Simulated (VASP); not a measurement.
# LiHPd (P4/mmm) in VASP: further runs, part 2 of 2

VASP 6.6.1. Earlier steps stand in the parts before.

## 4. Single point, r2SCAN

POSCAR

```
LiHPd
1.0
    2.7794667000      0.0000000000      0.0000000000
    0.0000000000      2.7794667000      0.0000000000
    0.0000000000      0.0000000000      3.9043154300
Li H Pd
1 1 1
Direct
    0.5000000000      0.5000000000      0.5000000000
    0.5000000000      0.5000000000      0.0000000000
    0.0000000000      0.0000000000      0.0000000000
```

INCAR.step1

```
PREC = Accurate
ENCUT = 830
ISMEAR = 0
SIGMA = 0.1
LREAL = False
LASPH = True
NELM = 120
NBANDS = 18
GGA = PE
ALGO = Normal
EDIFF = 1E-5
LWAVE = True
LCHARG = False
GGA_COMPAT = False
```

INCAR.step2

```
PREC = Accurate
ENCUT = 830
EDIFF = 1E-6
ISMEAR = 0
SIGMA = 0.1
LREAL = False
LASPH = True
NELM = 120
ALGO = Normal
ISIF = 2
LWAVE = False
LCHARG = False
METAGGA = R2SCAN
LMIXTAU = True
NBANDS = 18
ISTART = 1
GGA_COMPAT = False
```

KPOINTS

```
regular mesh
0
Gamma
  4 4 4
```

Potentials or basis: VASP PAW PBE potentials, release 64 (Li_sv, H, Pd_sv_GW).

Command:

```bash
cat potpaw_PBE.64/Li_sv/POTCAR potpaw_PBE.64/H/POTCAR potpaw_PBE.64/Pd_sv_GW/POTCAR > POTCAR
cp INCAR.step1 INCAR
mpirun -np 1 vasp_std > vasp.out
cp INCAR.step2 INCAR
mpirun -np 1 vasp_std > vasp.out
```

OUTCAR:

```text
PREC = Accurate
   ENCUT = 830
   EDIFF = 1E-6
   ISMEAR = 0
   LREAL = False
   LASPH = True
   NELM = 120
   ISIF = 2
   METAGGA = R2SCAN
   ISTART = 1

 ion  position               nearest neighbor table
   1  0.500  0.500  0.500-
   2  0.500  0.500  0.000-
   3  0.000  0.000  0.000-

  LATTYP: Found a simple tetragonal cell.
 ALAT       =     2.7794667000
 C/A-ratio  =     1.4046994807

  Lattice vectors:

 A1 = (   2.7794667000,   0.0000000000,   0.0000000000)
 A2 = (   0.0000000000,   2.7794667000,   0.0000000000)
 A3 = (   0.0000000000,   0.0000000000,   3.9043154300)

Analysis of symmetry for initial positions (statically):
=====================================================================
 Subroutine PRICEL returns:
 Original cell was already a primitive cell.

 Routine SETGRP: Setting up the symmetry group for a
 simple tetragonal supercell.

 Subroutine GETGRP returns: Found 16 space group operations
 (whereof 16 operations were pure point group operations)
 out of a pool of 16 trial point group operations.

The static configuration has the point symmetry D_4h.

Analysis of symmetry for dynamics (positions and initial velocities):
=====================================================================
 Subroutine PRICEL returns:
 Original cell was already a primitive cell.

 Routine SETGRP: Setting up the symmetry group for a
 simple tetragonal supercell.

 Subroutine GETGRP returns: Found 16 space group operations
 (whereof 16 operations were pure point group operations)
 out of a pool of 16 trial point group operations.

The dynamic configuration has the point symmetry D_4h.

 Subroutine INISYM returns: Found 16 space group operations
 (whereof 16 operations are pure point group operations),
 and found     1 'primitive' translations

----------------------------------------------------------------------------------------

                                     Primitive cell

  volume of cell :      30.1625

  direct lattice vectors                    reciprocal lattice vectors
     2.779466700  0.000000000  0.000000000     0.359781249  0.000000000  0.000000000
     0.000000000  2.779466700  0.000000000     0.000000000  0.359781249  0.000000000
     0.000000000  0.000000000  3.904315430     0.000000000  0.000000000  0.256126847

  length of vectors
     2.779466700  2.779466700  3.904315430     0.359781249  0.359781249  0.256126847

  position of ions in fractional coordinates (direct lattice)
     0.500000000  0.500000000  0.500000000
     0.500000000  0.500000000  0.000000000
     0.000000000  0.000000000  0.000000000

  ion indices of the primitive-cell ions
   primitive index   ion index
                 1           1
                 2           2
                 3           3

----------------------------------------------------------------------------------------

 KPOINTS: regular mesh

Automatic generation of k-mesh.
 Grid dimensions read from file:
 generate k-points for:    4    4    4

 Generating k-lattice:

  Cartesian coordinates                     Fractional coordinates (reciprocal lattice)
     0.089945312  0.000000000  0.000000000     0.250000000  0.000000000  0.000000000
     0.000000000  0.089945312  0.000000000     0.000000000  0.250000000  0.000000000
     0.000000000  0.000000000  0.064031712     0.000000000  0.000000000  0.250000000

  Length of vectors
     0.089945312  0.089945312  0.064031712

  Shift w.r.t. Gamma in fractional coordinates (k-lattice)
     0.000000000  0.000000000  0.000000000

 Subroutine IBZKPT returns following result:
 ===========================================

 Found     18 irreducible k-points:

 Following reciprocal coordinates:
            Coordinates               Weight
  0.000000  0.000000  0.000000      1.000000
  0.250000  0.000000  0.000000      4.000000
  0.500000  0.000000  0.000000      2.000000
  0.250000  0.250000  0.000000      4.000000
  0.500000  0.250000  0.000000      4.000000
  0.500000  0.500000  0.000000      1.000000
[... 10 lines left out ...]
  0.500000  0.250000  0.500000      4.000000
  0.500000  0.500000  0.500000      1.000000
   k-points           NKPTS =     18   k-points in BZ     NKDIM =     18   number of bands    NBANDS=     18
   number of dos      NEDOS =    301   number of ions     NIONS =      3
   total plane-waves  NPLWV =  31360
   dimension x,y,z NGX =    28 NGY =   28 NGZ =   40
   dimension x,y,z NGXF=    56 NGYF=   56 NGZF=   80
   ions per type =               1   1   1
   NGX,Y,Z   is equivalent  to a cutoff of  16.75, 16.75, 17.03 a.u.
   NGXF,Y,Z  is equivalent  to a cutoff of  33.49, 33.49, 34.06 a.u.
 SYSTEM =  unknown system
   PREC   = accura    normal or accurate (medium, high low for compatibility)
   ISTART =      1    job   : 0-new  1-cont  2-samecut
   ICHARG =      0    charge: 1-file 2-atom 10-const
   ISPIN  =      1    spin polarized calculation?
   LNONCOLLINEAR =      F non collinear calculations
   LSORBIT =      F    spin-orbit coupling
   LASPH  =      T    aspherical Exc in radial PAW
   ENCUT  =  830.0 eV  61.00 Ry    7.81 a.u.   6.53  6.53  9.17*2*pi/ulx,y,z
   NELM   =    120;   NELMIN=  2; NELMDL=  0     # of ELM steps
   EDIFF  = 0.1E-05   stopping-criterion for ELM
   LREAL  =      F    real-space projection
   EDIFFG = 0.1E-04   stopping-criterion for IOM
   NSW    =      0    number of steps for IOM
   IBRION =     -1    ionic relax: 0-MD 1-quasi-New 2-CG
   NFREE  =      0    steps in history (QN), initial steepest desc. (CG)
   ISIF   =      2    stress and relaxation
   ISYM   =      2    0-nonsym 1-usesym 2-fastsym
   POTIM  = 0.5000    time-step for ionic-motion
   TEBEG  =    0.0;   TEEND  =   0.0 temperature during run
   PSTRESS=    0.0 pullay stress
   NELECT =      22.0000    total number of electrons
   NUPDOWN=      -1.0000    fix difference up-down
   EMIN   =  10.00;   EMAX   =-10.00  energy-range for DOS
   EFERMI =   0.00;   METHOD = LEGACY
   ISMEAR =     0;   SIGMA  =   0.10  broadening in eV -4-tet -1-fermi 0-gaus
   EFERMI_NEDOS =   21; number of points for ismear=-14 and -15
   IALGO  =     38    algorithm
   IMIX   =      4    mixing-type and parameters
     AMIX     =   0.40;   BMIX     =  1.00
     AMIX_MAG =   1.60;   BMIX_MAG =  1.00
  volume/ion in A,a.u.               =      10.05        67.85
  Fermi-wavevector in a.u.,A,eV,Ry     =   1.473646  2.784787 29.546846  2.171632
  Thomas-Fermi vector in A             =   2.588514
   LORBIT       =      0    0 simple, 1 ext, 2 COOP (PROOUT), +10 PAW based schemes
   METAGGA = R2SCAN    functional components
   LHFCALC =     F    Hartree Fock is set to
   AEXX    =    0.0000 exact exchange contribution
   IVDW    =     0    specifies the selected vdW correction
   LEPSILON=     F    determine dielectric tensor
   LRPA    =     F    only Hartree local field effects (RPA)
 non-spin polarized calculation
 Gauss-broadening in eV      SIGMA  =   0.10
  energy-cutoff  :      830.00
  volume of cell :       30.16
 maximum number of plane-waves:      1666
 NGX is ok and might be reduce to    28
   NGX = 13   NGY = 13   NGZ = 19

 number of electron      22.0000001 magnetization

 Free energy of the ion-electron system (eV)
  ---------------------------------------------------
  ext. energy  EPLUGINS =         0.00000000
  ---------------------------------------------------
  free energy    TOTEN  =       -28.46474293 eV

  energy without entropy =      -28.45893312  energy(sigma->0) =      -28.46183802

 E-fermi :   5.5162     XC(G=0): -11.7744

 val. band max:        5.4891533371   @ k =   0.0000   0.0000   0.2500
 cond. band min:       5.5295581733   @ k =   0.5000   0.2500   0.5000
 fundamental gap:      0.0404048363
 Fermi energy:         5.5162296956

 k-point     1 :       0.0000    0.0000    0.0000
  band No.  band energies     occupation
      1     -81.4620      2.00000
      2     -46.3223      2.00000
      3     -46.2971      2.00000
      4     -46.2971      2.00000
      5     -41.9941      2.00000
      6      -3.9868      2.00000
[... 10 lines left out ...]
     17      21.5738      0.00000
     18      25.4292      0.00000
[... 337 lines left out ...]
 k-point    18 :       0.5000    0.5000    0.5000
  band No.  band energies     occupation
      1     -81.4260      2.00000
      2     -46.4886      2.00000
      3     -46.4886      2.00000
      4     -46.2843      2.00000
      5     -41.9588      2.00000
      6      -2.8317      2.00000
[... 10 lines left out ...]
     17      15.3898      0.00000
     18      16.3125      0.00000

------------------------ aborting loop because EDIFF is reached ----------------------------------------

  FORCE on cell =-STRESS in cart. coord.  units (eV):
  Direction    XX          YY          ZZ          XY          YZ          ZX
  --------------------------------------------------------------------------------------
  -------------------------------------------------------------------------------------
  Total        0.1767118      0.1767118     -0.1937366      0.0000000      0.0000000      0.0000000
  in kB        9.3865970      9.3865970    -10.2909256      0.0000000      0.0000000      0.0000000
  external PRESSURE =       2.8274228 kB  Pullay stress =       0.0000000 kB

 VOLUME and BASIS-vectors are now :
 -----------------------------------------------------------------------------
  energy-cutoff  :      830.00
  volume of cell :       30.16
      direct lattice vectors                 reciprocal lattice vectors
     2.779466700  0.000000000  0.000000000     0.359781249  0.000000000  0.000000000
     0.000000000  2.779466700  0.000000000     0.000000000  0.359781249  0.000000000
     0.000000000  0.000000000  3.904315430     0.000000000  0.000000000  0.256126847

 POSITION                                       TOTAL-FORCE (eV/Angst)
 -----------------------------------------------------------------------------------
      1.38973      1.38973      1.95216         0.000000      0.000000      0.000000
      1.38973      1.38973      0.00000         0.000000      0.000000      0.000000
      0.00000      0.00000      0.00000         0.000000      0.000000      0.000000
 -----------------------------------------------------------------------------------
    total drift:                               -0.000000      0.000000     -0.000000

  FREE ENERGIE OF THE ION-ELECTRON SYSTEM (eV)
  ---------------------------------------------------
  free  energy   TOTEN  =       -28.4647429256 eV

  energy  without entropy=      -28.4589331185  energy(sigma->0) =      -28.46183802
```

Wall time 63 s (1 thread of Intel Xeon Platinum 8559C (Emerald Rapids), shared host); peak memory 0.2 GiB.

Results:

| Item | Value |
| --- | --- |
| Free energy | -28.4647 eV |
| Pressure | 0.3 GPa |
| Band gap on the k mesh | zero (band 11 reaches 10.23 eV, above the bottom of band 12 at 4.01 eV) |

Levels at points of the mesh, in eV from the Fermi level:
| k point | band 8 | band 9 | band 10 | band 11 | band 12 | band 13 | band 14 | band 15 |
| --- | --- | --- | --- | --- | --- | --- | --- | --- |
| (0.00, 0.00, 0.00) | -4.39 | -2.01 | -2.01 | -1.51 | 1.75 | 5.94 | 11.12 | 11.12 |
| (0.50, 0.00, 0.00) | -4.22 | -3.69 | -2.94 | -1.82 | 1.34 | 7.14 | 8.29 | 9.43 |
| (0.50, 0.50, 0.00) | -3.50 | -2.68 | -0.42 | 1.97 | 1.97 | 4.94 | 6.81 | 8.67 |
| (0.00, 0.00, 0.50) | -2.47 | -2.27 | -2.15 | -2.15 | -1.51 | 10.93 | 13.66 | 14.26 |
| (0.50, 0.00, 0.50) | -4.52 | -2.91 | -1.99 | -1.91 | 0.13 | 3.62 | 7.47 | 12.06 |
| (0.50, 0.50, 0.50) | -4.04 | -1.87 | -0.42 | 4.72 | 4.78 | 4.78 | 6.20 | 7.11 |

Caveat: the k points lie up to 0.57 Å⁻¹ apart; the PAW data sets were made with another functional, which shifts forces and pressure a little.

## 5. Overview

| k mesh | gap on the mesh (eV) | pressure (GPa) |
| --- | --- | --- |
| 2 × 2 × 2 | none | 5.9 |
| 4 × 4 × 2 | none | 0.9 |
| 4 × 4 × 4 | none | 0.3 |

Alike in all rows: task single point; level r2SCAN; potentials or basis VASP PAW PBE potentials, release 64 (Li_sv, H, Pd_sv_GW); no spin polarisation; cell as given; cutoff (eV) 830; smearing gaussian 0.1 eV.

Caveats: all runs use coarse meshes; the PAW data sets were made with another functional, which shifts forces and pressure a little.

Total energies depend on the potentials used, so only differences within one code and one set of settings carry meaning.
